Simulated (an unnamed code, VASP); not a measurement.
# AlGaP2: VASP beside the unnamed code, part 2 of 2

Aim: how closely do two programs agree when they are given the same cell, functional and k mesh? The cell is taken from a series of runs on this material, whose earlier steps may have relaxed, scaled, displaced or heated it; both programs get it as it stands.

VASP 6.6.1 and the unnamed code.

So far: Starting point; VASP: zone-centre phonons, PBEsol.

## Step 2: VASP: zone-centre phonons, PBEsol (continued)

Level of this step: PBEsol; plane waves and PAW (Al, Ga_d, P) (VASP).

Numbers of over 12 decimals in the logs are rounded to 6 here.

Parts of OUTCAR (step 2):

```text
NELECT = 25.96

 ion  position               nearest neighbor table
   1  0.500  0.500  0.500-   3 2.36   4 2.36   4 2.36   3 2.36
   2  0.000  0.000  0.000-   3 2.36   4 2.36   3 2.36   4 2.36
   3  0.000  0.500  0.250-   2 2.36   2 2.36   1 2.36   1 2.36
   4  0.500  0.000  0.750-   2 2.36   2 2.36   1 2.36   1 2.36

  LATTYP: Found a simple tetragonal cell.
 ALAT       =     3.8590823441
 C/A-ratio  =     1.4128612396

 Subroutine GETGRP returns: Found  8 space group operations
 (whereof  8 operations were pure point group operations)

The static configuration has the point symmetry D_2d.

 Found     84 irreducible k-points:

   k-points           NKPTS =     84   k-points in BZ     NKDIM =     84   number of bands    NBANDS=     18

   dimension x,y,z NGX =    28 NGY =   28 NGZ =   40
   dimension x,y,z NGXF=    56 NGYF=   56 NGZF=   80

   ENCUT  =  500.0 eV  36.75 Ry    6.06 a.u.   7.04  7.04  9.94*2*pi/ulx,y,z

 k-points in reciprocal lattice and weights: Automatic mesh
   0.00000000  0.00000000  0.00000000       0.002
   0.10000000  0.00000000  0.00000000       0.007
   0.20000000  0.00000000  0.00000000       0.007
   0.30000000  0.00000000  0.00000000       0.007
   0.40000000  0.00000000  0.00000000       0.007
   0.50000000  0.00000000  0.00000000       0.003
   0.10000000  0.10000000  0.00000000       0.007
   0.20000000  0.10000000  0.00000000       0.013
   0.30000000  0.10000000  0.00000000       0.013
[...]
0.40000000  0.30000000  0.50000000       0.013
[...]
average (electrostatic) potential at core
       1 -74.9340       2 -65.0221       3 -82.9860       4 -82.9860

  Total       -0.3948729     -0.3948729     -0.3677585      0.0000000      0.0000000      0.0000000
  in kB       -7.7914138     -7.7914138     -7.2564071      0.0000000      0.0000000      0.0000000
  external PRESSURE =      -7.6130782 kB  Pullay stress =       0.0000000 kB

  energy-cutoff  :      500.00
  volume of cell :       81.20
      direct lattice vectors                 reciprocal lattice vectors
     3.859082344  0.000000000  0.000000000     0.259128961  0.000000000  0.000000000
     0.000000000  3.859082344  0.000000000     0.000000000  0.259128961  0.000000000
     0.000000000  0.000000000  5.452347864     0.000000000  0.000000000  0.183407227

 POSITION                                       TOTAL-FORCE (eV/Angst)
 -----------------------------------------------------------------------------------
      1.92954      1.92954      2.72617         0.000000      0.000000      0.000000
      0.00000      0.00000      0.00000        -0.000000      0.000000      0.000000
      0.00000      1.92954      1.36133         0.000000      0.000000     -0.022366
      1.92954      0.00000      4.09101         0.000000     -0.000000      0.022366
 -----------------------------------------------------------------------------------
    total drift:                               -0.000000     -0.000000     -0.000000

 Eigenvectors and eigenvalues of the dynamical matrix
 ----------------------------------------------------

   1 f  =   12.840094 THz    80.676689 2PiTHz  428.299427 cm-1    53.102337 meV
             X         Y         Z           dx          dy          dz
      1.929541  1.929541  2.726174     0.232525    0.672112   -0.000000
      0.000000  0.000000  0.000000     0.012084    0.034930    0.000000
      0.000000  1.929541  1.361333    -0.229453   -0.016512    0.000000
      1.929541  0.000000  4.091015    -0.005712   -0.663233    0.000000

   2 f  =   12.840094 THz    80.676689 2PiTHz  428.299427 cm-1    53.102337 meV
             X         Y         Z           dx          dy          dz
      1.929541  1.929541  2.726174    -0.672112    0.232525   -0.000000
      0.000000  0.000000  0.000000    -0.034930    0.012084    0.000000
      0.000000  1.929541  1.361333     0.663233   -0.005712    0.000000
      1.929541  0.000000  4.091015     0.016512   -0.229453    0.000000

   3 f  =   12.557499 THz    78.901094 2PiTHz  418.873085 cm-1    51.933620 meV
             X         Y         Z           dx          dy          dz
      1.929541  1.929541  2.726174     0.000000   -0.000000   -0.813891
      0.000000  0.000000  0.000000    -0.000000   -0.000000   -0.040146
      0.000000  1.929541  1.361333    -0.000000    0.000000    0.409859
      1.929541  0.000000  4.091015     0.000000    0.000000    0.409859

   4 f  =   10.576885 THz    66.456531 2PiTHz  352.806921 cm-1    43.742464 meV
             X         Y         Z           dx          dy          dz
      1.929541  1.929541  2.726174     0.000000    0.000000    0.000000
      0.000000  0.000000  0.000000     0.000000    0.000000   -0.000000
      0.000000  1.929541  1.361333     0.000000   -0.000000   -0.707107
      1.929541  0.000000  4.091015    -0.000000   -0.000000    0.707107

   5 f  =   10.167081 THz    63.881656 2PiTHz  339.137328 cm-1    42.047651 meV
             X         Y         Z           dx          dy          dz
      1.929541  1.929541  2.726174     0.014125   -0.033115   -0.000000
      0.000000  0.000000  0.000000     0.194884   -0.456898    0.000000
      0.000000  1.929541  1.361333     0.033008    0.793870    0.000000
      1.929541  0.000000  4.091015    -0.338615   -0.077386   -0.000000

   6 f  =   10.167081 THz    63.881656 2PiTHz  339.137328 cm-1    42.047651 meV
             X         Y         Z           dx          dy          dz
      1.929541  1.929541  2.726174    -0.033115   -0.014125    0.000000
      0.000000  0.000000  0.000000    -0.456898   -0.194884   -0.000000
      0.000000  1.929541  1.361333    -0.077386    0.338615   -0.000000
      1.929541  0.000000  4.091015     0.793870   -0.033008    0.000000

   7 f  =    8.705431 THz    54.697834 2PiTHz  290.381909 cm-1    36.002752 meV
             X         Y         Z           dx          dy          dz
      1.929541  1.929541  2.726174     0.000000   -0.000000    0.408818
      0.000000  0.000000  0.000000     0.000000    0.000000   -0.748443
      0.000000  1.929541  1.361333     0.000000   -0.000000    0.369257
      1.929541  0.000000  4.091015    -0.000000    0.000000    0.369257

   8 f  =    3.518497 THz    22.107367 2PiTHz  117.364420 cm-1    14.551327 meV
             X         Y         Z           dx          dy          dz
      1.929541  1.929541  2.726174    -0.553636    0.128291   -0.000000
      0.000000  0.000000  0.000000     0.544299   -0.126128   -0.000000
      0.000000  1.929541  1.361333    -0.538300   -0.055080   -0.000000
      1.929541  0.000000  4.091015     0.237695    0.124737    0.000000

   9 f  =    3.518497 THz    22.107367 2PiTHz  117.364420 cm-1    14.551327 meV
             X         Y         Z           dx          dy          dz
      1.929541  1.929541  2.726174    -0.128291   -0.553636    0.000000
      0.000000  0.000000  0.000000     0.126128    0.544299    0.000000
      0.000000  1.929541  1.361333    -0.124737    0.237695    0.000000
      1.929541  0.000000  4.091015     0.055080   -0.538300    0.000000

  10 f/i=    0.001192 THz     0.007491 2PiTHz    0.039770 cm-1     0.004931 meV
             X         Y         Z           dx          dy          dz
      1.929541  1.929541  2.726174    -0.174673    0.373389   -0.000000
      0.000000  0.000000  0.000000    -0.280985    0.600646   -0.000000
      0.000000  1.929541  1.361333    -0.187148    0.400264   -0.000000
      1.929541  0.000000  4.091015    -0.187245    0.400056   -0.000000

  11 f/i=    0.001192 THz     0.007491 2PiTHz    0.039770 cm-1     0.004931 meV
             X         Y         Z           dx          dy          dz
      1.929541  1.929541  2.726174    -0.373389   -0.174673   -0.000000
      0.000000  0.000000  0.000000    -0.600646   -0.280985   -0.000000
      0.000000  1.929541  1.361333    -0.400056   -0.187245   -0.000000
      1.929541  0.000000  4.091015    -0.400264   -0.187148   -0.000000

  12 f/i=    0.010975 THz     0.068960 2PiTHz    0.366099 cm-1     0.045390 meV
             X         Y         Z           dx          dy          dz
      1.929541  1.929541  2.726174    -0.000000    0.000000    0.412854
      0.000000  0.000000  0.000000    -0.000000    0.000000    0.661983
      0.000000  1.929541  1.361333    -0.000000    0.000000    0.442340
      1.929541  0.000000  4.091015    -0.000000    0.000000    0.442340

 ELASTIC MODULI CONTR FROM IONIC RELAXATION (kBar)
 Direction    XX          YY          ZZ          XY          YZ          ZX
 --------------------------------------------------------------------------------
 XX        -296.7794    292.6816      1.0866      0.0000      0.0000     -0.0000
 YY         292.6816   -296.7794      1.0866      0.0000     -0.0000      0.0000
 ZZ           1.0866      1.0866     -0.5762      0.0000     -0.0000      0.0000
 XY           0.0000      0.0000      0.0000      0.0000      0.0000      0.0000
 YZ           0.0000     -0.0000     -0.0000      0.0000   -266.0535      0.0000
 ZX          -0.0000      0.0000      0.0000      0.0000      0.0000   -298.9128
 --------------------------------------------------------------------------------
```

## Step 3: unnamed code: zone-centre phonons, PBEsol

The unnamed code runs on its default PAW (the set named soft_2) files.

The same cell, functional, mesh and smearing now go to the unnamed code, which takes its cutoff from its data sets.

input.yaml reads:

```yaml
crystal:
  lattice:
    - [3.8590823441, 0.0, 0.0]
    - [0.0, 3.8590823441, 0.0]
    - [0.0, 0.0, 5.4523478643]
  atoms:
    - { symbol: Al, position: [0.5, 0.5, 0.5] }
    - { symbol: Ga, position: [0.0, 0.0, 0.0] }
    - { symbol: P, position: [0.0, 0.5, 0.2496783549] }
    - { symbol: P, position: [0.5, 0.0, 0.7503216451] }
total_charge: 0.04
kpoints:
  mp_grid: { grid: [10, 10, 6] }
hamiltonian:
  xc: pbesol
scf:
  occupations: { method: fermi_dirac, width: 0.1 }
  n_extra_bands: 10
output:
  eigenvalues: true
phonons:
  method: dfpt
```

Started as:

```
dft run input.yaml --threads 4 --pin off --max-ram 8192MiB --backend cpu --events-out ev --progress --plain --runs-dir out
```

The program printed:

```text
scf.n_extra_bands = 10 over 13 filled bands (N_el = 26.0): the run solves 23 bands
zone centre: on kpoints.mp_grid the ground state, and the responses unless they are solved on pairs of k-points, stand on 144 of the mesh's 600 k-points, reduced under 4 symmetry operations, with k and −k counted as one. Each operation leaves every solved displacement unchanged or reverses it
Engine: dft, aarch64-unknown-linux-gnu
Pseudopotentials: kind: paw
Pseudopotential: Al, paw, valence charge 3, recommended cutoff 420 eV (normal), Al.paw
Pseudopotential: Ga, paw, valence charge 13, recommended cutoff 420 eV (normal), Ga.paw
Pseudopotential: P, paw, valence charge 5, recommended cutoff 420 eV (normal), P.paw
Functional definition: PBEsol
  exchange = pbesol_x
  correlation = pbesol_c
Crystal: 4 atoms, lattice volume = 81.199 Å³
Basis set: ecut = 420 eV, 1611 PW (Γ), exchange–correlation on 54×54×80 points (8 copies of the dense FFT grid, shifted against one another)
Bands: 23, of which v1, the nominal top of the filled ones, is band 13 counted from 1 (12 counted from 0)
Symmetry: 8 space group operations
k-points: 144 of 600 (irreducible under 4 space group operations, time reversal used)
Non-local potential: Al, projectors of the file, l = 0: 2, l = 1: 2, l = 2: 1
Non-local potential: Ga, projectors of the file, l = 0: 2, l = 1: 2, l = 2: 3, l = 3: 1
Non-local potential: P, projectors of the file, l = 0: 2, l = 1: 2, l = 2: 2
PAW form: soft (Blöchl's): semilocal exchange-correlation on the pseudo side does not see the compensation charge
PAW frozen core: Al, regenerated for the run's functional, and the local potential with it (the file was generated under x = pbe(κ = 0.804, μ = 0.219515), c = pbe(β = 0.066725))
PAW frozen core: Ga, regenerated for the run's functional, and the local potential with it (the file was generated under x = pbe(κ = 0.804, μ = 0.219515), c = pbe(β = 0.066725))
PAW frozen core: P, regenerated for the run's functional, and the local potential with it (the file was generated under x = pbe(κ = 0.804, μ = 0.219515), c = pbe(β = 0.066725))
PAW one-centre angular grid: Al, 110 points (default); XC on 64 Gauss nodes
PAW one-centre angular grid: Ga, 590 points (default); XC on 64 Gauss nodes
PAW one-centre angular grid: P, 110 points (default); XC on 64 Gauss nodes
Initial density: superposition of atomic densities (neutral atoms scaled as one to the charged cell's electrons: chi_scale 0, normalization atom), corrected by the library's trained network
Initial wavefunctions: pseudopotential atomic-orbital guess
Functional: x = pbesol(κ = 0.804, μ = 0.123457), c = pbesol(β = 0.046)
SCF iter   1: F=—  HF=-5750.032766 eV  |F-HF|=—  |Δ(HF+E_count)|=         —  Δρ=5.40e-3  dr2=4.28e-2  ethr=1.77e-3  ⟨swp⟩=7.5  Hψ=20868  notcnv=0  defer=67
preconditioner: auto → Kerker (q_TF=auto, 2.256 Å⁻¹)  [metal: Δε(μ)=0.019 eV  Ē_g=14.634 eV  σ=0.100 eV  W_gap=0.05  n_scr=14 (ndim 8)  ℏωp=21.0 eV  f_vac=0.000  D(μ)=0.28/eV (n_scr^D=0)]
SCF iter   2: F=—  HF=-5750.022627 eV  |F-HF|=—  |Δ(HF+E_count)|=   1.01e-2  Δρ=2.47e-3  dr2=9.96e-3  ethr=1.65e-4  ⟨swp⟩=2.8  Hψ=6433  notcnv=0  defer=149
SCF iter   3: F=—  HF=-5750.020532 eV  |F-HF|=—  |Δ(HF+E_count)|=   2.09e-3  Δρ=1.52e-3  dr2=2.96e-3  ethr=3.84e-5  ⟨swp⟩=2.3  Hψ=4004  notcnv=0  defer=149
SCF iter   4: F=—  HF=-5750.019493 eV  |F-HF|=—  |Δ(HF+E_count)|=   1.04e-3  Δρ=4.78e-4  dr2=3.23e-4  ethr=1.14e-5  ⟨swp⟩=2.1  Hψ=4701  notcnv=0  defer=149
SCF iter   5: F=—  HF=-5750.019553 eV  |F-HF|=—  |Δ(HF+E_count)|=   5.95e-5  Δρ=2.59e-4  dr2=5.26e-5  ethr=1.24e-6  ⟨swp⟩=2.0  Hψ=4809  notcnv=0  defer=149
SCF iter   6: F=—  HF=-5750.019548 eV  |F-HF|=—  |Δ(HF+E_count)|=   4.78e-6  Δρ=6.41e-5  dr2=4.21e-6  ethr=2.02e-7  ⟨swp⟩=2.7  Hψ=4837  notcnv=0  defer=149
SCF iter   7: F=—  HF=-5750.019546 eV  |F-HF|=—  |Δ(HF+E_count)|=   1.88e-6  Δρ=1.70e-5  dr2=1.29e-7  ethr=1.62e-8  ⟨swp⟩=2.0  Hψ=4735  notcnv=0  defer=149
SCF iter   8: F=—  HF=-5750.019547 eV  |F-HF|=—  |Δ(HF+E_count)|=   8.39e-7  Δρ=8.15e-6  dr2=2.87e-8  ethr=4.97e-10  ⟨swp⟩=2.0  Hψ=3702  notcnv=0  defer=149
SCF iter   9: F=—  HF=-5750.019547 eV  |F-HF|=—  |Δ(HF+E_count)|=   1.44e-8  Δρ=1.40e-6  dr2=1.24e-9  ethr=1.11e-10  ⟨swp⟩=2.0  Hψ=3923  notcnv=0  defer=149
SCF iter  10: F=—  HF=-5750.019547 eV  |F-HF|=—  |Δ(HF+E_count)|=  2.25e-10  Δρ=1.59e-7  dr2=4.09e-11  ethr=4.78e-12  ⟨swp⟩=2.1  Hψ=4759  notcnv=0  defer=149
SCF iter  11: F=-5750.019547 eV  HF=-5750.019547 eV  |F-HF|=1.82e-12  |Δ(HF+E_count)|=  1.73e-11  Δρ=3.63e-8  dr2=2.46e-12  ethr=1.00e-12  ⟨swp⟩=13.1  Hψ=19296  notcnv=0
SCF 1 converged in 11 iterations: F = -5750.019547 eV  dr2 = 2.46e-12
  greatest PAW one-centre occupation: 0.994 electrons in one spin orbital (limit 2), on the Ga atom at site 1 (counted from 0), in its partial waves of l = 2
DFPT response loops at Γ: preconditioner auto → Kerker (q_TF=auto, 2.256 Å⁻¹) (partly filled bands, converged f_vac=0.000); β = 1.00, the filter's whole step (`scf.mixing.beta` (0.50) is not read by the response loops under this deck's `scf.mixing.preconditioner`; to damp them name `kerker` or `kerker_dos`, under which they read `scf.mixing.beta`, and type it under 1.00, their step now; both keys bind the ground state too); Broyden in place of MSR1
SCF converged after 11 iterations
Free energy (F): -5750.019547 eV
Harris-Foulkes:  -5750.019547 eV  (|F-HF|=1.82e-12)
Internal energy: -5750.009396 eV  (E = F + TS)
E sigma→0 (E₀):  -5750.014471 eV
Entropy (-TS):   -0.010151 eV (-2.538 meV/atom)
Fermi energy:    5.942369 eV
--- Per-component energies (eV) ---
  E_band       = -64.521738
  E_kinetic    = 279.145763
  E_local      = -2585.814293  (includes V_loc(G=0)·N_el)
  E_nonlocal   = 505.048914
  E_hartree    = 1188.062123
  E_xc         = -229.709821
  E_vxc        = -208.376470  (∫ρ·V_xc dr)
  E_paw        = -3512.916352  (= ΣΔE_a)
  E_vpaw       = -430.649765  (= ΣTr[D̂ρ^β])
  E_aug_tail   = -0.000108  (compensation charges beyond the density's cutoff)
  E_ewald      = -1394.799929
  E_core_change = 0.974309  (= ΣΔE_core)
  E_smearing   = -0.010151  (= −TS)
  E_closure    = 0.000000  (closes the sum)
  E_deformation_potential = 0.511291  (in the stress; not in F)
  Σ components = -5750.019547   (vs F -5750.019547, Δ=0.00e0)
--- Band table (eV; the first three rows and the last of 144) ---
  k-point 0: bands = [... 9 lower, 3.5633, 5.9287, 5.9753, 5.9753, 7.5339, 7.7496, 8.7405, 10.1462, ... 6 higher]
  k-point 1: bands = [... 9 lower, 3.6682, 5.2542, 5.6991, 5.6991, 7.5218, 8.1943, 9.3013, 9.8260, ... 6 higher]
  k-point 2: bands = [... 9 lower, 3.9725, 4.0470, 5.1111, 5.1111, 7.8161, 8.8840, 9.1360, 10.1716, ... 6 higher]
  k-point 143: bands = [... 9 lower, 2.4537, 2.6803, 2.8217, 2.8217, 10.3691, 10.3691, 11.0724, 11.6388, ... 6 higher]
--- Phonons (Γ-DFPT): 7 representative perturbations + reference, on 144 of 600 k-points (Σ response iterations 22) ---
  k mesh reduced under 4 symmetry operations, with k and −k counted as one. Each operation leaves every solved displacement unchanged or reverses it
  ASR residual: 5.706e-5 → 0.000e0 eV/Å²; symmetrization residual: 3.602e-6 eV/Å²
  ASR residual per site (eV/Å²): 5.71e-5 1.71e-5 1.38e-5 1.38e-5
  Γ frequencies (cm⁻¹): 0.00 0.00 0.00 117.51 117.51 290.47 340.35 340.35 353.13 419.11 427.76 427.76
  non-analytic LO–TO correction: not included (Born effective charges unavailable; polar crystals: no LO–TO splitting at Γ)
```

Wall time 77 s (4 threads of Arm Neoverse N1, shared host); peak memory 0.99 GiB.

## Step 4: Side by side

Known differences besides the potentials themselves: the cutoff is 420 eV in the unnamed code and 500 eV in VASP; the unnamed code makes its cores anew for this functional, VASP keeps those of its PBE data sets. Total energies have different zeros and are not compared.

Both answers:

```csv
quantity,unnamed code,VASP,difference
optical mode 1 to 2 (cm⁻¹),117.5,117.4,+0.12 %
optical mode 3 (cm⁻¹),290.5,290.4,+0.03 %
optical mode 4 to 5 (cm⁻¹),340.4,339.1,+0.36 %
optical mode 6 (cm⁻¹),353.1,352.8,+0.09 %
optical mode 7 (cm⁻¹),419.1,418.9,+0.06 %
optical mode 8 to 9 (cm⁻¹),427.8,428.3,-0.13 %
```

Modes are paired by rising frequency, not by their patterns, so a pair may set unlike modes beside each other; they are those without the splitting of longitudinal modes. The cell carries a charge of +0.04 e against a uniform background, so its pressure also hangs on how the neutralising background is counted, and in a defect's cell a gap may be the spacing between its levels.

## Step 5: Results

```
r.m.s. difference of the optical zone-centre modes, each program's sorted by frequency (zone-centre phonons, PBEsol) : 0.64 cm⁻¹
```

What this shows: The r.m.s. difference of the optical zone-centre modes, each program's sorted by frequency is 0.64 cm⁻¹ (zone-centre phonons, PBEsol). Such differences can come from data sets, numerical settings and the points named under the comparisons, not from the functional's error against experiment.

[Lines on the potential files, build, host, timing and source positions are cut from VASP's logs without a mark.]

[Logs are printed without paths, hosts, clocks, repeated set-up lines and the standing remarks that a program may print on its own settings, such as how far it seeks lower states.]

[Hosts, paths, dates, database ids (printed as entryN), source tags and the programs' standing remarks are cut or masked in the printed files.]

[VASP runs that did not converge can be left out without a line of their own.]
